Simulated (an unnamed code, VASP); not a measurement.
# Cross-check of VN between VASP and the unnamed code, part 2 of 2

Aim: how closely do two programs agree when they are given the same cell, functional and k mesh?

VASP 6.6.1 and the unnamed code.

So far: Set-up; the unnamed code: relaxation of cell and atoms, PBE.

## Step 3: VASP: relaxation of cell and atoms, PBE

Level of this step: PBE, spin-polarised from a ferromagnetic start (one magnetic atom a cell); plane waves and PAW (V_sv, N) (VASP).

The same cell, functional, mesh and smearing now go to VASP, with its own data sets and cutoff.

Lines of VASP's logs that name or quote its potential files are left out.

Input file INCAR:

```
SYSTEM = VN
PREC = Accurate
ENCUT = 560
EDIFF = 1E-06
NELM = 100
ISMEAR = -1
SIGMA = 0.05
LREAL = .FALSE.
ALGO = Normal
GGA = PE
NBANDS = 16
ISPIN = 2
MAGMOM = 2 0
LMAXMIX = 4
LORBIT = 11
LWAVE = .FALSE.
LCHARG = .FALSE.
KPAR = 2
IBRION = 2
NSW = 60
ISIF = 3
EDIFFG = -0.01
```

Input file POSCAR:

```
VN
1.0
    0.0000000000      2.0664000000      2.0664000000
    2.0664000000      0.0000000000      2.0664000000
    2.0664000000      2.0664000000      0.0000000000
V N
1 1
Direct
    0.5000000000      0.5000000000      0.5000000000
    0.0000000000      0.0000000000      0.0000000000
```

Input file KPOINTS:

```
Automatic mesh
0
Gamma
9 9 9
0 0 0
```

The projector-augmented-wave data sets are V_sv and N (PBE family, release 64).

Run with:

```
$ mpirun -np 2 vasp_std
```

Numbers of over 12 decimals in the logs are rounded to 6 here.

The program printed:

```text
[banner, memory and clock lines left out]
running    2 mpi-ranks, on    1 nodes
 distrk:  each k-point on    1 cores,    2 groups
 distr:  one band on    1 cores,    1 groups

 POSCAR found type information on POSCAR V N
 POSCAR found :  2 types and       2 ions
 LDA part: xc-table for (Slater+PW92), standard interpolation
 POSCAR, INCAR and KPOINTS ok, starting setup
 FFT: planning ... GRIDC
 FFT: planning ... GRID_SOFT
 FFT: planning ... GRID
 WAVECAR not read
 entering main loop
       N       E                     dE             d eps       ncg     rms          rms(c)
DAV:   1     0.162895530614E+03    0.16290E+03   -0.11637E+04  2256   0.139E+03
DAV:   2    -0.188799678411E+02   -0.18178E+03   -0.17349E+03  2448   0.391E+02
DAV:   3    -0.240815199416E+02   -0.52016E+01   -0.51579E+01  2424   0.724E+01
DAV:   4    -0.241126983160E+02   -0.31178E-01   -0.31174E-01  2776   0.598E+00
DAV:   5    -0.241129220841E+02   -0.22377E-03   -0.22377E-03  2408   0.491E-01    0.304E+01
DAV:   6    -0.203370071593E+02    0.37759E+01   -0.21534E+01  2824   0.585E+01    0.987E+00
DAV:   7    -0.194672114949E+02    0.86980E+00   -0.65527E+00  2568   0.289E+01    0.966E+00
DAV:   8    -0.193060203283E+02    0.16119E+00   -0.67583E-01  2264   0.105E+01    0.178E+00
DAV:   9    -0.193021862974E+02    0.38340E-02   -0.32506E-02  2304   0.208E+00    0.740E-01
DAV:  10    -0.193009627995E+02    0.12235E-02   -0.52352E-03  2432   0.855E-01    0.300E-01
DAV:  11    -0.193004375758E+02    0.52522E-03   -0.12482E-03  2392   0.439E-01    0.139E-01
DAV:  12    -0.193004051732E+02    0.32403E-04   -0.27416E-04  2280   0.195E-01    0.375E-02
DAV:  13    -0.193004054026E+02   -0.22946E-06   -0.10249E-05  2264   0.328E-02    0.167E-02
DAV:  14    -0.193004061934E+02   -0.79073E-06   -0.61616E-07  1640   0.846E-03
   1 F= -.19300406E+02 E0= -.19291616E+02  d E =-.193004E+02  mag=     0.0545
 curvature:   0.00 expect dE= 0.000E+00 dE for cont linesearch  0.000E+00
 trial: gam= 0.00000 g(F)=  0.961E-60 g(S)=  0.705E-02 ort = 0.000E+00 (trialstep = 0.100E+01)
 search vector abs. value=  0.705E-02
 bond charge predicted
       N       E                     dE             d eps       ncg     rms          rms(c)
DAV:   1    -0.194102699990E+02   -0.10986E+00   -0.21298E+00  2240   0.204E+01    0.422E+00
DAV:   2    -0.193304300375E+02    0.79840E-01   -0.47578E-01  2240   0.938E+00    0.134E+00
DAV:   3    -0.193023458217E+02    0.28084E-01   -0.72141E-02  2800   0.315E+00    0.635E-01
DAV:   4    -0.192986480841E+02    0.36977E-02   -0.15948E-02  2240   0.153E+00    0.291E-01
DAV:   5    -0.192985197664E+02    0.12832E-03   -0.86653E-04  2272   0.393E-01    0.920E-02
DAV:   6    -0.192984716612E+02    0.48105E-04   -0.15671E-04  2408   0.143E-01    0.145E-02
DAV:   7    -0.192984713670E+02    0.29415E-06   -0.40880E-06  2240   0.217E-02
   2 F= -.19298471E+02 E0= -.19289773E+02  d E =0.193483E-02  mag=     0.0317
 trial-energy change:    0.001935  1 .order    0.001821   -0.007045    0.010688
 step:   0.3882(harm=  0.3973)  dis= 0.00000  next Energy=   -19.301767 (dE=-0.136E-02)
 bond charge predicted
       N       E                     dE             d eps       ncg     rms          rms(c)
DAV:   1    -0.193445413211E+02   -0.46070E-01   -0.80993E-01  2240   0.128E+01    0.258E+00
DAV:   2    -0.193175080993E+02    0.27033E-01   -0.20511E-01  2240   0.615E+00    0.923E-01
DAV:   3    -0.193029825587E+02    0.14526E-01   -0.31972E-02  2784   0.214E+00    0.373E-01
DAV:   4    -0.193018226749E+02    0.11599E-02   -0.53815E-03  2248   0.828E-01    0.154E-01
DAV:   5    -0.193017798351E+02    0.42840E-04   -0.29961E-04  2288   0.202E-01    0.464E-02
DAV:   6    -0.193017454655E+02    0.34370E-04   -0.69156E-05  2440   0.888E-02    0.199E-02
DAV:   7    -0.193017462449E+02   -0.77936E-06   -0.62207E-06  2256   0.228E-02
   3 F= -.19301746E+02 E0= -.19292940E+02  d E =-.134005E-02  mag=     0.0348
 curvature:  -0.20 expect dE=-0.298E-06 dE for cont linesearch -0.298E-06
 trial: gam= 0.00000 g(F)=  0.409E-59 g(S)=  0.150E-05 ort =-0.103E-03 (trialstep = 0.878E+00)
 search vector abs. value=  0.150E-05
 reached required accuracy - stopping structural energy minimisation
```

Parts of OUTCAR (step 3):

```text
ion  position               nearest neighbor table
   1  0.500  0.500  0.500-   2 2.07   2 2.07   2 2.07   2 2.07   2 2.07   2 2.07
   2  0.000  0.000  0.000-   1 2.07   1 2.07   1 2.07   1 2.07   1 2.07   1 2.07

  LATTYP: Found a face centered cubic cell.
 ALAT       =     4.1328000000

 Subroutine GETGRP returns: Found 48 space group operations
 (whereof 48 operations were pure point group operations)

The static configuration has the point symmetry O_h .

 Found     35 irreducible k-points:

   k-points           NKPTS =     35   k-points in BZ     NKDIM =     35   number of bands    NBANDS=     16

   dimension x,y,z NGX =    24 NGY =   24 NGZ =   24
   dimension x,y,z NGXF=    48 NGYF=   48 NGZF=   48

   ENCUT  =  560.0 eV  41.16 Ry    6.42 a.u.   5.64  5.64  5.64*2*pi/ulx,y,z

   NELECT =      18.0000    total number of electrons

 k-points in reciprocal lattice and weights: Automatic mesh
   0.00000000  0.00000000  0.00000000       0.001
   0.11111111  0.00000000  0.00000000       0.011
   0.22222222  0.00000000  0.00000000       0.011
   0.33333333  0.00000000  0.00000000       0.011
   0.44444444  0.00000000  0.00000000       0.011
   0.11111111  0.11111111  0.00000000       0.008
   0.22222222  0.11111111  0.00000000       0.033
   0.33333333  0.11111111  0.00000000       0.033
   0.44444444  0.11111111  0.00000000       0.033
[...]
-0.33333333  0.44444444  0.11111111       0.033
  -0.33333333  0.44444444  0.22222222       0.033

 average (electrostatic) potential at core
       1 -69.7327       2 -58.0466

 E-fermi :  11.9076

 spin component 1
 k-point     1 :       0.0000    0.0000    0.0000
  band No.  band energies     occupation
    ...
      9      10.4200      1.00000
     10      10.4200      1.00000
     11      10.4200      1.00000
     12      11.4744      0.99983
     13      11.4744      0.99983
     14      17.9527      0.00000
     15      25.9975      0.00000
     16      31.8356      0.00000

 k-point     2 :       0.1111    0.0000    0.0000
  band No.  band energies     occupation
    ...
      7       8.6657      1.00000
      8       8.6657      1.00000
      9      10.7195      1.00000
     10      10.7195      1.00000
     11      11.1366      1.00000
     12      12.6335      0.00000
     13      12.6335      0.00000
     14      18.5642      0.00000
     15      25.8670      0.00000
     16      31.5130      0.00000

 k-point     3 :       0.2222    0.0000    0.0000
  band No.  band energies     occupation
    ...
      7       7.3697      1.00000
      8       7.3697      1.00000
      9      11.2771      1.00000
     10      11.2771      1.00000
     11      11.7904      0.91243
     12      14.3768      0.00000
     13      14.3768      0.00000
     14      19.6192      0.00000
     15      25.1947      0.00000
     16      30.1783      0.00000

 k-point     4 :       0.3333    0.0000    0.0000
  band No.  band energies     occupation
    ...
      4     -27.1571      1.00000
      5      -4.1456      1.00000
      6       4.4879      1.00000
      7       6.4296      1.00000
      8       6.4296      1.00000
      9      11.9673      0.23251
     10      11.9673      0.23251
     11      12.5327      0.00000
     12      15.8976      0.00000
     13      15.8976      0.00000
    ...

 k-point     5 :       0.4444    0.0000    0.0000
  band No.  band energies     occupation
    ...
      4     -27.1673      1.00000
      5      -3.3963      1.00000
      6       3.2538      1.00000
      7       5.9419      1.00000
      8       5.9419      1.00000
      9      12.4691      0.00001
     10      12.4691      0.00001
     11      13.2797      0.00000
     12      16.8214      0.00000
     13      16.8214      0.00000
    ...

 k-point     6 :       0.1111    0.1111    0.0000
  band No.  band energies     occupation
    ...
      8       8.9253      1.00000
      9      10.0994      1.00000
     10      11.5308      0.99947
     11      11.5308      0.99947
     12      11.5813      0.99854
     13      13.2492      0.00000
     14      18.8526      0.00000
     15      25.9567      0.00000
     16      31.0122      0.00000

  Total        0.0045522      0.0045522      0.0045522      0.0000000     -0.0000000      0.0000000
  in kB        0.4169395      0.4169395      0.4169395      0.0000000     -0.0000000      0.0000000
  external PRESSURE =       0.4169395 kB  Pullay stress =       0.0000000 kB

  energy-cutoff  :      560.00
  volume of cell :       17.49
      direct lattice vectors                 reciprocal lattice vectors
     0.000000000  2.060363069  2.060363069    -0.242675676  0.242675676  0.242675676
     2.060363069 -0.000000000  2.060363069     0.242675676 -0.242675676  0.242675676
     2.060363069  2.060363069  0.000000000     0.242675676  0.242675676 -0.242675676

 POSITION                                       TOTAL-FORCE (eV/Angst)
 -----------------------------------------------------------------------------------
      2.06036      2.06036      2.06036        -0.000000      0.000000      0.000000
      0.00000      0.00000      0.00000         0.000000     -0.000000     -0.000000
 -----------------------------------------------------------------------------------
    total drift:                                0.000000     -0.000000      0.000000

  FREE ENERGIE OF THE ION-ELECTRON SYSTEM (eV)
  ---------------------------------------------------
  free  energy   TOTEN  =       -19.3017462449 eV

  energy  without entropy=      -19.2841343323  energy(sigma->0) =      -19.29294029

 reached required accuracy - stopping structural energy minimisation

 total charge
# of ion       s       p       d       tot
------------------------------------------
    1        2.239   6.278   3.147  11.665
    2        1.244   2.512   0.000   3.756
--------------------------------------------------
tot          3.483   8.790   3.147  15.421

 magnetization (x)
# of ion       s       p       d       tot
------------------------------------------
    1        0.000   0.000   0.032   0.033
    2        0.000  -0.000   0.000  -0.000
--------------------------------------------------
tot          0.000  -0.000   0.032   0.033

[... 6 further parts left out ...]
```

CONTCAR:

```
VN
   1.00000000000000
     0.0000000000000000    2.0603630691457995    2.0603630691457995
     2.0603630691457995   -0.0000000000000000    2.0603630691457995
     2.0603630691457995    2.0603630691457995    0.0000000000000000
  V               N
     1     1
Direct
     0.5000000000000000    0.5000000000000000    0.5000000000000000
     0.0000000000000000    0.0000000000000000    0.0000000000000000
```

The moments of the start collapse, so the state is non-magnetic; other starts or orders were not tried. The k-mesh is coarse for a metal. LASPH is off, so gradient terms of the non-spherical density inside the spheres are left out; for open d or f shells this can shift gaps and moments. The run keeps the 48 symmetry operations of its start, so it cannot find a distortion of lower symmetry.

## Step 4: Differences

Known differences besides the PAW data sets themselves: both relaxations stop at a tolerance, which leaves soft axes loose, and VASP keeps its plane-wave basis; the cutoff is 420 eV in the unnamed code and 560 eV in VASP; VASP leaves aspherical gradient terms in its spheres out (LASPH is not set), the unnamed code keeps them; the unnamed code adds a Pulay correction to the stress that steers its cell, VASP none; site moments are counted in spheres of each program's own size. Total energies have different zeros and are not compared.

The two programs side by side:

| quantity | unnamed code | VASP | difference |
| --- | --- | --- | --- |
| volume (Å³) | 17.45 | 17.49 | -0.24 % |
| edge a after relaxation, in the typed setting (Å) | 2.912 | 2.914 | -0.08 % |
| total moment (μB) | 0.08 | 0.03 | +0.04 |
| moment on V1 (μB) | 0.06 | 0.03 | +0.03 |

The walks stopped with -0.03 GPa left in the unnamed code and 0.04 GPa in VASP; each walk ends within a tolerance, so the volume difference is uncertain by about these residues over the bulk modulus, most in soft cells.

## Step 5: Outcome

```json
{"difference in volume (relaxation of cell and atoms, PBE)": "-0.24 %"}
```

What this shows: The difference in volume is -0.24 % (relaxation of cell and atoms, PBE), within the 1.2 % picked in this series as the mark of a large difference, as far as the stopping tolerances let one tell. Differences of this kind measure data sets and numerical settings, not the functional's error against experiment.

[Lines on the potential files, build, host, timing and source positions are cut from VASP's logs without a mark.]

[Logs are printed without paths, hosts, clocks, repeated set-up lines and the standing remarks that a program may print on its own settings, such as how far it seeks lower states.]

[Hosts, paths, dates, database ids (printed as entryN), source tags and the programs' standing remarks are cut or masked in the printed files.]
